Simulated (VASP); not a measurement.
# LuPd (Pm-3m) in VASP: a series of runs

LuPd is run at these levels: PBEsol; tasks: electric field gradients.

Program: VASP 6.6.1. These are calculated values, not measurements. Logs are shortened: lines on timing, memory, paths and dates and some standing lists are left out, and cuts for length are marked.

## (1) The cell of the first run

Symmetry: Pm-3m, No. 221, cubic system. The conventional cell has a = 3.345 Å, b = 3.345 Å, c = 3.345 Å, α = 90.00°, β = 90.00°, γ = 90.00°. Lu (site symmetry m-3m) has 8 Pd at 2.90 Å and 6 Lu at 3.35 Å within 3.8 Å. Pd (site symmetry m-3m) has 8 Lu at 2.90 Å and 6 Pd at 3.35 Å within 3.8 Å.

## (2) Electric field gradients, PBEsol (18.72 Å³/atom)

Input file INCAR:

```
ALGO = Normal
EDIFF = 1E-8
ENCUT = 520
GGA = PS
ISIF = 2
ISMEAR = -1
LASPH = T
LCHARG = F
LEFG = T
LREAL = F
LWAVE = F
NBANDS = 24
NELM = 100
PREC = Accurate
SIGMA = 0.05
```

Input file KPOINTS:

```
k-points
0
Gamma
  10 10 10
```

Input file POSCAR:

```
LuPd
1.0
    3.3452865613      0.0000000000      0.0000000000
    0.0000000000      3.3452865613      0.0000000000
    0.0000000000      0.0000000000      3.3452865613
Lu Pd
1 1
Direct
    0.0000000000      0.0000000000      0.0000000000
    0.5000000000      0.5000000000      0.5000000000
```

Potentials or basis: VASP PAW PBE potentials, release 64 (Lu, Pd).

The run is started by

```
$ cat potpaw_PBE.64/Lu/POTCAR potpaw_PBE.64/Pd/POTCAR > POTCAR
$ mpirun -np 1 vasp_std > vasp.out
```

OUTCAR:

```text
EDIFF = 1E-8
   ENCUT = 520
   GGA = PS
   ISIF = 2
   ISMEAR = -1
   LASPH = T
   LREAL = F
   NELM = 100
   PREC = Accurate

 ion  position               nearest neighbor table
   1  0.000  0.000  0.000-   2 2.90   2 2.90   2 2.90   2 2.90   2 2.90   2 2.90   2 2.90   2 2.90

   2  0.500  0.500  0.500-   1 2.90   1 2.90   1 2.90   1 2.90   1 2.90   1 2.90   1 2.90   1 2.90

  LATTYP: Found a simple cubic cell.
 ALAT       =     3.3452865613

  Lattice vectors:

 A1 = (   3.3452865613,   0.0000000000,   0.0000000000)
 A2 = (   0.0000000000,   3.3452865613,   0.0000000000)
 A3 = (   0.0000000000,   0.0000000000,   3.3452865613)

Analysis of symmetry for initial positions (statically):
=====================================================================
 Subroutine PRICEL returns:
 Original cell was already a primitive cell.

 Routine SETGRP: Setting up the symmetry group for a
 simple cubic supercell.

 Subroutine GETGRP returns: Found 48 space group operations
 (whereof 48 operations were pure point group operations)
 out of a pool of 48 trial point group operations.

The static configuration has the point symmetry O_h .

Analysis of symmetry for dynamics (positions and initial velocities):
=====================================================================
 Subroutine PRICEL returns:
 Original cell was already a primitive cell.

 Routine SETGRP: Setting up the symmetry group for a
 simple cubic supercell.

 Subroutine GETGRP returns: Found 48 space group operations
 (whereof 48 operations were pure point group operations)
 out of a pool of 48 trial point group operations.

The dynamic configuration has the point symmetry O_h .

 Subroutine INISYM returns: Found 48 space group operations
 (whereof 48 operations are pure point group operations),
 and found     1 'primitive' translations

----------------------------------------------------------------------------------------

                                     Primitive cell

  volume of cell :      37.4369

  direct lattice vectors                    reciprocal lattice vectors
     3.345286561  0.000000000  0.000000000     0.298928053  0.000000000  0.000000000
     0.000000000  3.345286561  0.000000000     0.000000000  0.298928053  0.000000000
     0.000000000  0.000000000  3.345286561     0.000000000  0.000000000  0.298928053

  length of vectors
     3.345286561  3.345286561  3.345286561     0.298928053  0.298928053  0.298928053

  position of ions in fractional coordinates (direct lattice)
     0.000000000  0.000000000  0.000000000
     0.500000000  0.500000000  0.500000000

  ion indices of the primitive-cell ions
   primitive index   ion index
                 1           1
                 2           2

----------------------------------------------------------------------------------------

 KPOINTS: k-points

Automatic generation of k-mesh.
 Grid dimensions read from file:
 generate k-points for:   10   10   10

 Generating k-lattice:

  Cartesian coordinates                     Fractional coordinates (reciprocal lattice)
     0.029892805  0.000000000  0.000000000     0.100000000  0.000000000  0.000000000
     0.000000000  0.029892805  0.000000000     0.000000000  0.100000000  0.000000000
     0.000000000  0.000000000  0.029892805     0.000000000  0.000000000  0.100000000

  Length of vectors
     0.029892805  0.029892805  0.029892805

  Shift w.r.t. Gamma in fractional coordinates (k-lattice)
     0.000000000  0.000000000  0.000000000

 Subroutine IBZKPT returns following result:
 ===========================================

 Found     56 irreducible k-points:

 Following reciprocal coordinates:
            Coordinates               Weight
  0.000000  0.000000  0.000000      1.000000
  0.100000  0.000000  0.000000      6.000000
  0.200000  0.000000  0.000000      6.000000
  0.300000  0.000000  0.000000      6.000000
  0.400000  0.000000  0.000000      6.000000
  0.500000  0.000000  0.000000      3.000000
[... 16 lines left out ...]
  0.200000  0.100000  0.100000     24.000000
  0.300000  0.100000  0.100000     24.000000
 [... further k-points ...]
   k-points           NKPTS =     56   k-points in BZ     NKDIM =     56   number of bands    NBANDS=     24
   number of dos      NEDOS =    301   number of ions     NIONS =      2
   total plane-waves  NPLWV =  21952
   dimension x,y,z NGX =    28 NGY =   28 NGZ =   28
   dimension x,y,z NGXF=    56 NGYF=   56 NGZF=   56
   ions per type =               1   1
   NGX,Y,Z   is equivalent  to a cutoff of  13.91, 13.91, 13.91 a.u.
   NGXF,Y,Z  is equivalent  to a cutoff of  27.83, 27.83, 27.83 a.u.
 SYSTEM =  unknown system
   PREC   = accura    normal or accurate (medium, high low for compatibility)
   ISTART =      0    job   : 0-new  1-cont  2-samecut
   ICHARG =      2    charge: 1-file 2-atom 10-const
   ISPIN  =      1    spin polarized calculation?
   LNONCOLLINEAR =      F non collinear calculations
   LSORBIT =      F    spin-orbit coupling
   LASPH  =      T    aspherical Exc in radial PAW
   ENCUT  =  520.0 eV  38.22 Ry    6.18 a.u.   6.22  6.22  6.22*2*pi/ulx,y,z
   NELM   =    100;   NELMIN=  2; NELMDL= -5     # of ELM steps
   EDIFF  = 0.1E-07   stopping-criterion for ELM
   LREAL  =      F    real-space projection
   EDIFFG = 0.1E-06   stopping-criterion for IOM
   NSW    =      0    number of steps for IOM
   IBRION =     -1    ionic relax: 0-MD 1-quasi-New 2-CG
   NFREE  =      0    steps in history (QN), initial steepest desc. (CG)
   ISIF   =      2    stress and relaxation
   ISYM   =      2    0-nonsym 1-usesym 2-fastsym
   POTIM  = 0.5000    time-step for ionic-motion
   TEBEG  =    0.0;   TEEND  =   0.0 temperature during run
   PSTRESS=    0.0 pullay stress
   NELECT =      35.0000    total number of electrons
   NUPDOWN=      -1.0000    fix difference up-down
   EMIN   =  10.00;   EMAX   =-10.00  energy-range for DOS
   EFERMI =   0.00;   METHOD = LEGACY
   ISMEAR =    -1;   SIGMA  =   0.05  broadening in eV -4-tet -1-fermi 0-gaus
   EFERMI_NEDOS =   21; number of points for ismear=-14 and -15
   IALGO  =     38    algorithm
   IMIX   =      4    mixing-type and parameters
     AMIX     =   0.40;   BMIX     =  1.00
     AMIX_MAG =   1.60;   BMIX_MAG =  1.00
  volume/ion in A,a.u.               =      18.72       126.32
  Fermi-wavevector in a.u.,A,eV,Ry     =   1.600777  3.025030 34.864755  2.562487
  Thomas-Fermi vector in A             =   2.697859
   LORBIT       =      0    0 simple, 1 ext, 2 COOP (PROOUT), +10 PAW based schemes
   GGA     = PS    functional components
   LHFCALC =     F    Hartree Fock is set to
   AEXX    =    0.0000 exact exchange contribution
   IVDW    =     0    specifies the selected vdW correction
   LEPSILON=     F    determine dielectric tensor
   LRPA    =     F    only Hartree local field effects (RPA)
 non-spin polarized calculation
  energy-cutoff  :      520.00
  volume of cell :       37.44
 maximum number of plane-waves:      1024
 NGX is ok and might be reduce to    28
   NGX = 13   NGY = 13   NGZ = 13

 number of electron      34.9999997 magnetization

 Free energy of the ion-electron system (eV)
  ---------------------------------------------------
  ext. energy  EPLUGINS =         0.00000000
  ---------------------------------------------------
  free energy    TOTEN  =       -12.67450894 eV

  energy without entropy =      -12.66071012  energy(sigma->0) =      -12.66760953

 E-fermi :   6.2720     XC(G=0): -12.5832

 val. band max:        6.2473130358   @ k =   0.5000   0.5000   0.2000
 cond. band min:       6.2762447496   @ k =   0.4000   0.4000   0.3000
 fundamental gap:      0.0289317138
 Fermi energy:         6.2720417784

 k-point     1 :       0.0000    0.0000    0.0000
  band No.  band energies     occupation
      1     -49.8652      2.00000
      2     -20.4109      2.00000
      3     -20.4109      2.00000
      4     -20.4109      2.00000
      5      -1.1749      2.00000
      6       1.3410      2.00000
[... 16 lines left out ...]
     23      13.8525      0.00000
     24      13.8525      0.00000

 k-point     2 :       0.1000    0.0000    0.0000
  band No.  band energies     occupation
      1     -49.8636      2.00000
      2     -20.4509      2.00000
      3     -20.4085      2.00000
      4     -20.4085      2.00000
      5      -0.9765      2.00000
      6       1.2629      2.00000
[... 586 lines left out ...]
 k-point    24 :       0.3000    0.1000    0.1000
  band No.  band energies     occupation
      1     -49.8514      2.00000
      2     -20.6687      2.00000
      3     -20.4286      2.00000
      4     -20.4270      2.00000
      5       0.6862      2.00000
      6       1.2126      2.00000
[... 16 lines left out ...]
     23      13.1694      0.00000
     24      17.1246      0.00000

 [... further k-points ...]

------------------------ aborting loop because EDIFF is reached ----------------------------------------

  FORCE on cell =-STRESS in cart. coord.  units (eV):
  Direction    XX          YY          ZZ          XY          YZ          ZX
  --------------------------------------------------------------------------------------
  -------------------------------------------------------------------------------------
  Total        1.2414413      1.2414413      1.2414413      0.0000000     -0.0000000      0.0000000
  in kB       53.1296293     53.1296293     53.1296293      0.0000000     -0.0000000      0.0000000
  external PRESSURE =      53.1296293 kB  Pullay stress =       0.0000000 kB

 VOLUME and BASIS-vectors are now :
 -----------------------------------------------------------------------------
  energy-cutoff  :      520.00
  volume of cell :       37.44
      direct lattice vectors                 reciprocal lattice vectors
     3.345286561  0.000000000  0.000000000     0.298928053  0.000000000  0.000000000
     0.000000000  3.345286561  0.000000000     0.000000000  0.298928053  0.000000000
     0.000000000  0.000000000  3.345286561     0.000000000  0.000000000  0.298928053

 POSITION                                       TOTAL-FORCE (eV/Angst)
 -----------------------------------------------------------------------------------
      0.00000      0.00000      0.00000         0.000000      0.000000      0.000000
      1.67264      1.67264      1.67264         0.000000      0.000000      0.000000
 -----------------------------------------------------------------------------------
    total drift:                               -0.000000      0.000000      0.000000

  FREE ENERGIE OF THE ION-ELECTRON SYSTEM (eV)
  ---------------------------------------------------
  free  energy   TOTEN  =       -12.6745089424 eV

  energy  without entropy=      -12.6607101155  energy(sigma->0) =      -12.66760953

 Electric field gradients (V/A^2)
---------------------------------------------------------------------
 ion       V_xx      V_yy      V_zz      V_xy      V_xz      V_yz
---------------------------------------------------------------------
   1      -0.000     0.000     0.000    -0.000    -0.000    -0.000
   2       0.000     0.000    -0.000     0.000    -0.000     0.000
---------------------------------------------------------------------

 Electric field gradients after diagonalization (V/A^2)
 (convention: |V_zz| > |V_xx| > |V_yy|)
----------------------------------------------------------------------
 ion       V_xx      V_yy      V_zz     asymmetry (V_yy - V_xx)/ V_zz
----------------------------------------------------------------------
   1       0.000    -0.000     0.000      -0.109
   2      -0.000     0.000     0.000       1.616
----------------------------------------------------------------------

           NMR quadrupolar parameters

 Cq : quadrupolar parameter    Cq=e*Q*V_zz/h
 eta: asymmetry parameters     (V_yy - V_xx)/ V_zz
 Q  : nuclear electric quadrupole moment in mb (millibarn)
----------------------------------------------------------------------
 ion       Cq(MHz)       eta       Q (mb)
----------------------------------------------------------------------
   1       0.000      -0.109       1.000
   2       0.000       1.616       1.000
----------------------------------------------------------------------
```

Wall time 31 s (1 thread of Intel Xeon 6975P-C (Granite Rapids), shared host); peak memory 0.21 GiB.

Results:

* Free energy: -12.6745 eV
* Pressure: 5.3 GPa
* Band gap on the k mesh: zero (an odd number of electrons rules out a gap without spin polarisation)
* Largest electric field gradient by atom: under 0.05 V/Å² on every atom

Levels at points of the mesh, in eV from the Fermi level:
| k point | band 14 | band 15 | band 16 | band 17 | band 18 | band 19 | band 20 | band 21 |
| --- | --- | --- | --- | --- | --- | --- | --- | --- |
| (0.00, 0.00, 0.00) | -4.81 | -3.07 | -3.07 | -3.07 | 1.72 | 1.72 | 6.16 | 6.16 |
| (0.50, 0.00, 0.00) | -3.84 | -3.15 | -3.15 | -2.69 | -0.84 | 0.25 | 2.28 | 2.28 |
| (0.50, 0.50, 0.00) | -3.87 | -3.87 | -2.20 | -0.83 | 0.97 | 0.97 | 2.23 | 5.23 |
| (0.50, 0.50, 0.50) | -3.87 | -2.16 | -2.16 | -1.41 | -1.41 | -1.41 | 4.69 | 7.45 |

Caveat: the cell stands under pressure; the PAW data sets were made with another functional, which shifts forces and pressure a little; spin-orbit coupling is left out, which moves the levels of the heavy elements.

(Part 1 of 2 ends here.)

The gap in the log of VASP goes by the Fermi energy; the results here count the filled bands.